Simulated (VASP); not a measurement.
# La2O3 in VASP: further runs

La2O3 is run at these levels: PBEsol; tasks: single point.

Everything below comes from runs of VASP 6.6.1. Logs are shortened: lines on timing, memory, paths and dates and some standing lists are left out, and cuts for length are marked.

## (1) The cell of the first run

The typed cell holds 5 atoms: a = 6.114 Å, b = 6.114 Å, c = 3.294 Å, α = 90.00°, β = 90.00°, γ = 120.00°.

## (2) Single point, PBEsol

File INCAR:

```
PREC = Accurate
ENCUT = 520
EDIFF = 1E-6
ISMEAR = -1
SIGMA = 0.02
LREAL = False
LASPH = True
NELM = 100
ALGO = Normal
ISIF = 2
LWAVE = False
LCHARG = True
GGA = PS
LELF = True
LVHAR = True
NBANDS = 28
```

File KPOINTS:

```
regular mesh
0
Gamma
  5 5 9
```

File POSCAR:

```
La2O3
1.0
    6.1139604400      0.0000000000      0.0000000000
   -3.0569802200      5.2948450588      0.0000000000
    0.0000000000      0.0000000000      3.2942455865
La O
2 3
Direct
    0.3333333333      0.6666666667      0.4999276988
    0.6666666667      0.3333333333      0.5000723012
    0.4999749286      0.4999749286      0.0000000000
    0.5000250714      0.0000000000      0.0000000000
    1.0000000000      0.5000250714      0.0000000000
```

Potentials or basis: VASP PAW PBE potentials, release 64 (La, O).

Run with:

```bash
$ cat potpaw_PBE.64/La/POTCAR potpaw_PBE.64/O/POTCAR > POTCAR
$ mpirun -np 1 vasp_std > vasp.out
```

OUTCAR:

```text
PREC = Accurate
   ENCUT = 520
   EDIFF = 1E-6
   ISMEAR = -1
   LREAL = False
   LASPH = True
   NELM = 100
   ISIF = 2
   GGA = PS

 ion  position               nearest neighbor table
   1  0.333  0.667  0.500-   5 2.41   4 2.41   3 2.41   5 2.41   4 2.41   3 2.41   2 3.53   2 3.53
                             2 3.53
   2  0.667  0.333  0.500-   5 2.41   4 2.41   3 2.41   5 2.41   4 2.41   3 2.41   1 3.53   1 3.53
                             1 3.53
   3  0.500  0.500  0.000-   2 2.41   1 2.41   2 2.41   1 2.41
   4  0.500  0.000  0.000-   2 2.41   1 2.41   2 2.41   1 2.41
   5  0.000  0.500  0.000-   1 2.41   2 2.41   1 2.41   2 2.41

  LATTYP: Found a hexagonal cell.
 ALAT       =     6.1139604400
 C/A-ratio  =     0.5388071478

  Lattice vectors:

 A1 = (   6.1139604400,   0.0000000000,   0.0000000000)
 A2 = (  -3.0569802200,   5.2948450588,   0.0000000000)
 A3 = (   0.0000000000,   0.0000000000,   3.2942455865)

Analysis of symmetry for initial positions (statically):
=====================================================================
 Subroutine PRICEL returns:
 Original cell was already a primitive cell.

 Routine SETGRP: Setting up the symmetry group for a
 hexagonal supercell.

 Subroutine GETGRP returns: Found  6 space group operations
 (whereof  6 operations were pure point group operations)
 out of a pool of 24 trial point group operations.

The static configuration has the point symmetry D_3 .

Analysis of symmetry for dynamics (positions and initial velocities):
=====================================================================
 Subroutine PRICEL returns:
 Original cell was already a primitive cell.

 Routine SETGRP: Setting up the symmetry group for a
 hexagonal supercell.

 Subroutine GETGRP returns: Found  6 space group operations
 (whereof  6 operations were pure point group operations)
 out of a pool of 24 trial point group operations.

The dynamic configuration has the point symmetry D_3 .

 Subroutine INISYM returns: Found  6 space group operations
 (whereof  6 operations are pure point group operations),
 and found     1 'primitive' translations

----------------------------------------------------------------------------------------

                                     Primitive cell

  volume of cell :     106.6429

  direct lattice vectors                    reciprocal lattice vectors
     6.113960440  0.000000000  0.000000000     0.163560103  0.094431470  0.000000000
    -3.056980220  5.294845059  0.000000000     0.000000000  0.188862939  0.000000000
     0.000000000  0.000000000  3.294245587     0.000000000  0.000000000  0.303559639

  length of vectors
     6.113960440  6.113960440  3.294245587     0.188862939  0.188862939  0.303559639

  position of ions in fractional coordinates (direct lattice)
     0.333333333  0.666666667  0.499927699
     0.666666667  0.333333333  0.500072301
     0.499974929  0.499974929  0.000000000
     0.500025071  0.000000000  0.000000000
     1.000000000  0.500025071  0.000000000

  ion indices of the primitive-cell ions
   primitive index   ion index
                 1           1
                 2           2
                 3           3
                 4           4
                 5           5

----------------------------------------------------------------------------------------

 KPOINTS: regular mesh

Automatic generation of k-mesh.
 Grid dimensions read from file:
 generate k-points for:    5    5    9

 Generating k-lattice:

  Cartesian coordinates                     Fractional coordinates (reciprocal lattice)
     0.032712021  0.018886294  0.000000000     0.200000000 -0.000000000  0.000000000
     0.000000000  0.037772588  0.000000000     0.000000000  0.200000000  0.000000000
     0.000000000  0.000000000  0.033728849     0.000000000  0.000000000  0.111111111

  Length of vectors
     0.037772588  0.037772588  0.033728849

  Shift w.r.t. Gamma in fractional coordinates (k-lattice)
     0.000000000  0.000000000  0.000000000

 Subroutine IBZKPT returns following result:
 ===========================================

 Found     33 irreducible k-points:

 Following reciprocal coordinates:
            Coordinates               Weight
  0.000000  0.000000  0.000000      1.000000
  0.200000  0.000000  0.000000      6.000000
  0.400000 -0.000000  0.000000      6.000000
  0.200000  0.200000  0.000000      6.000000
  0.400000  0.200000  0.000000      6.000000
  0.000000  0.000000  0.111111      2.000000
[... 16 lines left out ...]
  0.400000 -0.000000  0.333333      6.000000
  0.000000  0.400000  0.333333      6.000000
 [... further k-points ...]
   k-points           NKPTS =     33   k-points in BZ     NKDIM =     33   number of bands    NBANDS=     28
   number of dos      NEDOS =    301   number of ions     NIONS =      5
   total plane-waves  NPLWV =  64512
   dimension x,y,z NGX =    48 NGY =   48 NGZ =   28
   dimension x,y,z NGXF=    96 NGYF=   96 NGZF=   56
   ions per type =               2   3
   NGX,Y,Z   is equivalent  to a cutoff of  13.05, 13.05, 14.13 a.u.
   NGXF,Y,Z  is equivalent  to a cutoff of  26.10, 26.10, 28.26 a.u.
 SYSTEM =  unknown system
   PREC   = accura    normal or accurate (medium, high low for compatibility)
   ISTART =      0    job   : 0-new  1-cont  2-samecut
   ICHARG =      2    charge: 1-file 2-atom 10-const
   ISPIN  =      1    spin polarized calculation?
   LNONCOLLINEAR =      F non collinear calculations
   LSORBIT =      F    spin-orbit coupling
   LASPH  =      T    aspherical Exc in radial PAW
   ENCUT  =  520.0 eV  38.22 Ry    6.18 a.u.  11.37 11.37  6.13*2*pi/ulx,y,z
   NELM   =    100;   NELMIN=  2; NELMDL= -5     # of ELM steps
   EDIFF  = 0.1E-05   stopping-criterion for ELM
   LREAL  =      F    real-space projection
   EDIFFG = 0.1E-04   stopping-criterion for IOM
   NSW    =      0    number of steps for IOM
   IBRION =     -1    ionic relax: 0-MD 1-quasi-New 2-CG
   NFREE  =      0    steps in history (QN), initial steepest desc. (CG)
   ISIF   =      2    stress and relaxation
   ISYM   =      2    0-nonsym 1-usesym 2-fastsym
   POTIM  = 0.5000    time-step for ionic-motion
   TEBEG  =    0.0;   TEEND  =   0.0 temperature during run
   PSTRESS=    0.0 pullay stress
   NELECT =      40.0000    total number of electrons
   NUPDOWN=      -1.0000    fix difference up-down
   EMIN   =  10.00;   EMAX   =-10.00  energy-range for DOS
   EFERMI =   0.00;   METHOD = LEGACY
   ISMEAR =    -1;   SIGMA  =   0.02  broadening in eV -4-tet -1-fermi 0-gaus
   EFERMI_NEDOS =   21; number of points for ismear=-14 and -15
   IALGO  =     38    algorithm
   IMIX   =      4    mixing-type and parameters
     AMIX     =   0.40;   BMIX     =  1.00
     AMIX_MAG =   1.60;   BMIX_MAG =  1.00
  volume/ion in A,a.u.               =      21.33       143.93
  Fermi-wavevector in a.u.,A,eV,Ry     =   1.180640  2.231086 18.965312  1.393911
  Thomas-Fermi vector in A             =   2.316929
   LORBIT       =      0    0 simple, 1 ext, 2 COOP (PROOUT), +10 PAW based schemes
   GGA     = PS    functional components
   LHFCALC =     F    Hartree Fock is set to
   AEXX    =    0.0000 exact exchange contribution
   IVDW    =     0    specifies the selected vdW correction
   LEPSILON=     F    determine dielectric tensor
   LRPA    =     F    only Hartree local field effects (RPA)
 non-spin polarized calculation
  energy-cutoff  :      520.00
  volume of cell :      106.64
 maximum number of plane-waves:      2893
 NGX is ok and might be reduce to    48
   NGX = 23   NGY = 23   NGZ = 13

 number of electron      40.0000009 magnetization

 Free energy of the ion-electron system (eV)
  ---------------------------------------------------
  ext. energy  EPLUGINS =         0.00000000
  ---------------------------------------------------
  free energy    TOTEN  =       -42.35865928 eV

  energy without entropy =      -42.35865928  energy(sigma->0) =      -42.35865928

 E-fermi :   4.2843     XC(G=0):  -8.7118

 val. band max:        3.7826719451   @ k =   0.0000   0.0000   0.4444
 cond. band min:       5.1022956581   @ k =   0.0000   0.0000   0.0000
 fundamental gap:      1.3196237130
 Fermi energy:         4.2842658898

 k-point     1 :       0.0000    0.0000    0.0000
  band No.  band energies     occupation
      1     -26.6686      2.00000
      2     -26.3680      2.00000
      3     -13.9313      2.00000
      4     -13.9313      2.00000
      5     -12.1436      2.00000
      6     -10.1626      2.00000
[... 20 lines left out ...]
     27       8.8104      0.00000
     28       8.8649      0.00000

 k-point     2 :       0.2000    0.0000    0.0000
  band No.  band energies     occupation
      1     -26.6445      2.00000
      2     -26.3944      2.00000
      3     -13.9382      2.00000
      4     -13.8213      2.00000
      5     -12.3746      2.00000
      6     -10.1267      2.00000
[... 20 lines left out ...]
     27       8.8288      0.00000
     28       8.8348      0.00000

 k-point     3 :       0.4000   -0.0000    0.0000
  band No.  band energies     occupation
      1     -26.5877      2.00000
      2     -26.4548      2.00000
      3     -13.9494      2.00000
      4     -13.5565      2.00000
      5     -12.7940      2.00000
      6     -10.0662      2.00000
[... 20 lines left out ...]
     27       8.8477      0.00000
     28       8.8755      0.00000

 k-point     4 :       0.2000    0.2000    0.0000
  band No.  band energies     occupation
      1     -26.6019      2.00000
      2     -26.4399      2.00000
      3     -13.9504      2.00000
      4     -13.6178      2.00000
      5     -12.7039      2.00000
      6     -10.0654      2.00000
[... 578 lines left out ...]
     27       8.5046      0.00000
     28       8.5650      0.00000

 k-point    23 :       0.4000   -0.0000    0.3333
  band No.  band energies     occupation
      1     -26.3290      2.00000
      2     -26.2195      2.00000
      3     -13.9399      2.00000
      4     -13.4336      2.00000
      5     -13.0286      2.00000
      6     -10.8368      2.00000
[... 20 lines left out ...]
     27       8.6212      0.00000
     28       8.6391      0.00000

 k-point    24 :       0.0000    0.4000    0.3333
  band No.  band energies     occupation
      1     -26.3290      2.00000
      2     -26.2195      2.00000
      3     -13.9399      2.00000
      4     -13.4336      2.00000
      5     -13.0286      2.00000
      6     -10.8368      2.00000
[... 20 lines left out ...]
     27       8.6215      0.00000
     28       8.6389      0.00000

 [... further k-points ...]
[... 5 lines left out ...]
  --------------------------------------------------------------------------------------
  -------------------------------------------------------------------------------------
  Total        3.4082297      3.4082297     -0.1515800      0.0000000      0.0000000      0.0000000
  in kB       51.2044358     51.2044358     -2.2773020      0.0000000      0.0000000      0.0000000
  external PRESSURE =      33.3771899 kB  Pullay stress =       0.0000000 kB

 VOLUME and BASIS-vectors are now :
 -----------------------------------------------------------------------------
  energy-cutoff  :      520.00
  volume of cell :      106.64
      direct lattice vectors                 reciprocal lattice vectors
     6.113960440  0.000000000  0.000000000     0.163560103  0.094431470  0.000000000
    -3.056980220  5.294845059  0.000000000     0.000000000  0.188862939  0.000000000
     0.000000000  0.000000000  3.294245587     0.000000000  0.000000000  0.303559639

 POSITION                                       TOTAL-FORCE (eV/Angst)
 -----------------------------------------------------------------------------------
     -0.00000      3.52990      1.64688        -0.000000      0.000000      0.000862
      3.05698      1.76495      1.64736        -0.000000     -0.000000     -0.000862
      1.52841      2.64729      0.00000         0.000050      0.000086     -0.000000
      3.05713      0.00000      0.00000        -0.000100      0.000000     -0.000000
     -1.52857      2.64756      0.00000         0.000050     -0.000086     -0.000000
 -----------------------------------------------------------------------------------
    total drift:                                0.000000      0.000000     -0.000000

  FREE ENERGIE OF THE ION-ELECTRON SYSTEM (eV)
  ---------------------------------------------------
  free  energy   TOTEN  =       -42.3586592808 eV

  energy  without entropy=      -42.3586592808  energy(sigma->0) =      -42.35865928
```

Run time: 3.1 min. Hardware: 1 thread of AMD EPYC 7R43 (Zen 3), shared host; peak memory 0.26 GiB.

Results:

| Property | Result |
| --- | --- |
| Free energy | -42.3587 eV |
| Pressure | 3.3 GPa |
| Band gap on the k mesh | 1.32 eV, indirect (least direct gap 1.87 eV) |

Caveat: the PAW data sets were made with another functional, which shifts forces and pressure a little; spin-orbit coupling is left out, which moves the levels of the heavy elements. A k mesh can miss the band edges.

## (3) Single point, PBEsol

This run uses another cell than the first one, of 21.44 Å³/atom, 1.005 times its volume.

File INCAR:

```
ALGO = Normal
EDIFF = 1E-6
ENCUT = 520
GGA = PS
ISIF = 2
ISMEAR = -1
LASPH = T
LCHARG = F
LREAL = F
LWAVE = F
NBANDS = 28
NELM = 80
PREC = Accurate
SIGMA = 0.02
```

File KPOINTS:

```
k-points
0
Gamma
  5 5 9
```

File POSCAR:

```
La2O3
1.0
    6.1139604400      0.0000000000      0.0000000000
   -3.0569802200      5.2948450588      0.0000000000
    0.0000000000      0.0000000000      3.3108790660
La O
2 3
Direct
    0.3333333000      0.6666667000      0.4998969000
    0.6666667000      0.3333333000      0.5001031000
    0.4999219000      0.4999219000      0.0000000000
    0.5000781000      0.0000000000      0.0000000000
    1.0000000000      0.5000781000      0.0000000000
```

Potentials or basis: VASP PAW PBE potentials, release 64 (La, O).

Run with:

```bash
$ cat potpaw_PBE.64/La/POTCAR potpaw_PBE.64/O/POTCAR > POTCAR
$ mpirun -np 1 vasp_std > vasp.out
```

OUTCAR:

```text
EDIFF = 1E-6
   ENCUT = 520
   GGA = PS
   ISIF = 2
   ISMEAR = -1
   LASPH = T
   LREAL = F
   NELM = 80
   PREC = Accurate

 ion  position               nearest neighbor table
   1  0.333  0.667  0.500-   5 2.42   4 2.42   3 2.42   5 2.42   4 2.42   3 2.42   2 3.53   2 3.53
                             2 3.53
   2  0.667  0.333  0.500-   4 2.42   5 2.42   3 2.42   4 2.42   5 2.42   3 2.42   1 3.53   1 3.53
                             1 3.53
   3  0.500  0.500  0.000-   2 2.42   1 2.42   2 2.42   1 2.42
   4  0.500  0.000  0.000-   2 2.42   1 2.42   2 2.42   1 2.42
   5  0.000  0.500  0.000-   1 2.42   2 2.42   1 2.42   2 2.42

  LATTYP: Found a hexagonal cell.
 ALAT       =     6.1139604400
 C/A-ratio  =     0.5415277214

  Lattice vectors:

 A1 = (   6.1139604400,   0.0000000000,   0.0000000000)
 A2 = (  -3.0569802200,   5.2948450588,   0.0000000000)
 A3 = (   0.0000000000,   0.0000000000,   3.3108790660)

Analysis of symmetry for initial positions (statically):
=====================================================================
 Subroutine PRICEL returns:
[... 173 lines left out ...]
  free energy    TOTEN  =       -42.35553772 eV

  energy without entropy =      -42.35553772  energy(sigma->0) =      -42.35553772

 E-fermi :   4.0956     XC(G=0):  -8.6959

 val. band max:        3.7088388223   @ k =   0.0000   0.0000   0.4444
 cond. band min:       5.0738882050   @ k =   0.0000   0.0000   0.0000
 fundamental gap:      1.3650493828
 Fermi energy:         4.0956296211

 k-point     1 :       0.0000    0.0000    0.0000
  band No.  band energies     occupation
      1     -26.7221      2.00000
      2     -26.4255      2.00000
      3     -13.9279      2.00000
      4     -13.9279      2.00000
      5     -12.1722      2.00000
      6     -10.2118      2.00000
[... 733 lines left out ...]
     27       8.5571      0.00000
     28       8.5645      0.00000

 [... further k-points ...]
[... 5 lines left out ...]
  --------------------------------------------------------------------------------------
  -------------------------------------------------------------------------------------
  Total        3.1752166      3.1752166     -1.2525871      0.0000000      0.0000000      0.0000000
  in kB       47.4640439     47.4640439    -18.7240299      0.0000000      0.0000000      0.0000000
  external PRESSURE =      25.4013526 kB  Pullay stress =       0.0000000 kB

 VOLUME and BASIS-vectors are now :
 -----------------------------------------------------------------------------
  energy-cutoff  :      520.00
  volume of cell :      107.18
      direct lattice vectors                 reciprocal lattice vectors
     6.113960440  0.000000000  0.000000000     0.163560103  0.094431470  0.000000000
    -3.056980220  5.294845059  0.000000000     0.000000000  0.188862939  0.000000000
     0.000000000  0.000000000  3.310879066     0.000000000  0.000000000  0.302034590

 POSITION                                       TOTAL-FORCE (eV/Angst)
 -----------------------------------------------------------------------------------
     -0.00000      3.52990      1.65510         0.000000      0.000000      0.001118
      3.05698      1.76495      1.65578         0.000000     -0.000000     -0.001118
      1.52825      2.64701      0.00000         0.000167      0.000289      0.000000
      3.05746      0.00000      0.00000        -0.000334      0.000000     -0.000000
     -1.52873      2.64784      0.00000         0.000167     -0.000289      0.000000
 -----------------------------------------------------------------------------------
    total drift:                                0.000000      0.000000     -0.000000

  FREE ENERGIE OF THE ION-ELECTRON SYSTEM (eV)
  ---------------------------------------------------
  free  energy   TOTEN  =       -42.3555377155 eV

  energy  without entropy=      -42.3555377155  energy(sigma->0) =      -42.35553772
```

OSZICAR:

```text
N       E                     dE             d eps       ncg     rms          rms(c)
DAV:   1     0.529040938375E+03    0.52904E+03   -0.15874E+04  1888   0.206E+03
DAV:   2     0.100675618559E+03   -0.42837E+03   -0.40726E+03  2528   0.347E+02
DAV:   3    -0.296308399593E+02   -0.13031E+03   -0.12615E+03  2948   0.218E+02
DAV:   4    -0.478711834113E+02   -0.18240E+02   -0.17927E+02  3160   0.801E+01
DAV:   5    -0.491638940734E+02   -0.12927E+01   -0.12915E+01  3224   0.246E+01    0.148E+01
DAV:   6    -0.430114300310E+02    0.61525E+01   -0.52632E+01  3000   0.389E+01    0.791E+00
DAV:   7    -0.426384027301E+02    0.37303E+00   -0.56046E+00  3528   0.212E+01    0.362E+00
DAV:   8    -0.423573027221E+02    0.28110E+00   -0.10779E+00  3296   0.861E+00    0.115E+00
DAV:   9    -0.423321200478E+02    0.25183E-01   -0.25950E-01  3440   0.383E+00    0.421E-01
DAV:  10    -0.423495377646E+02   -0.17418E-01   -0.25134E-02  3264   0.119E+00    0.145E-01
DAV:  11    -0.423539287562E+02   -0.43910E-02   -0.57972E-03  2688   0.400E-01    0.119E-01
DAV:  12    -0.423553935077E+02   -0.14648E-02   -0.25374E-03  2872   0.381E-01    0.388E-02
DAV:  13    -0.423555149895E+02   -0.12148E-03   -0.77601E-04  3352   0.170E-01    0.275E-02
DAV:  14    -0.423555310456E+02   -0.16056E-04   -0.12708E-04  3168   0.779E-02    0.686E-03
DAV:  15    -0.423555378847E+02   -0.68391E-05   -0.16169E-05  2944   0.319E-02    0.671E-03
DAV:  16    -0.423555375985E+02    0.28621E-06   -0.12084E-05  2888   0.233E-02    0.199E-03
DAV:  17    -0.423555377155E+02   -0.11706E-06   -0.12688E-06  1992   0.134E-02
   1 F= -.42355538E+02 E0= -.42355538E+02  d E =-.288612E-10
```

Run time: 2.4 min. Hardware: 1 thread of AMD EPYC 7R43 (Zen 3), shared host; peak memory 0.26 GiB.

Results:

```
Free energy            : -42.3555 eV
Pressure               : 2.5 GPa
Band gap on the k mesh : 1.37 eV, indirect (least direct gap 1.88 eV)
```

Stress tensor (GPa, compression positive):
```
 4.75  0.00  0.00
 0.00  4.75  0.00
 0.00  0.00 -1.87
```

Levels at points of the mesh, in eV from the valence-band top:
```
           k point  band 17  band 18  band 19  band 20  band 21  band 22  band 23  band 24
(0.00, 0.00, 0.00)    -1.05    -1.05    -0.76    -0.52     1.37     3.54     4.08     4.08
```

Caveat: the PAW data sets were made with another functional, which shifts forces and pressure a little; spin-orbit coupling is left out, which moves the levels of the heavy elements. A k mesh can miss the band edges.
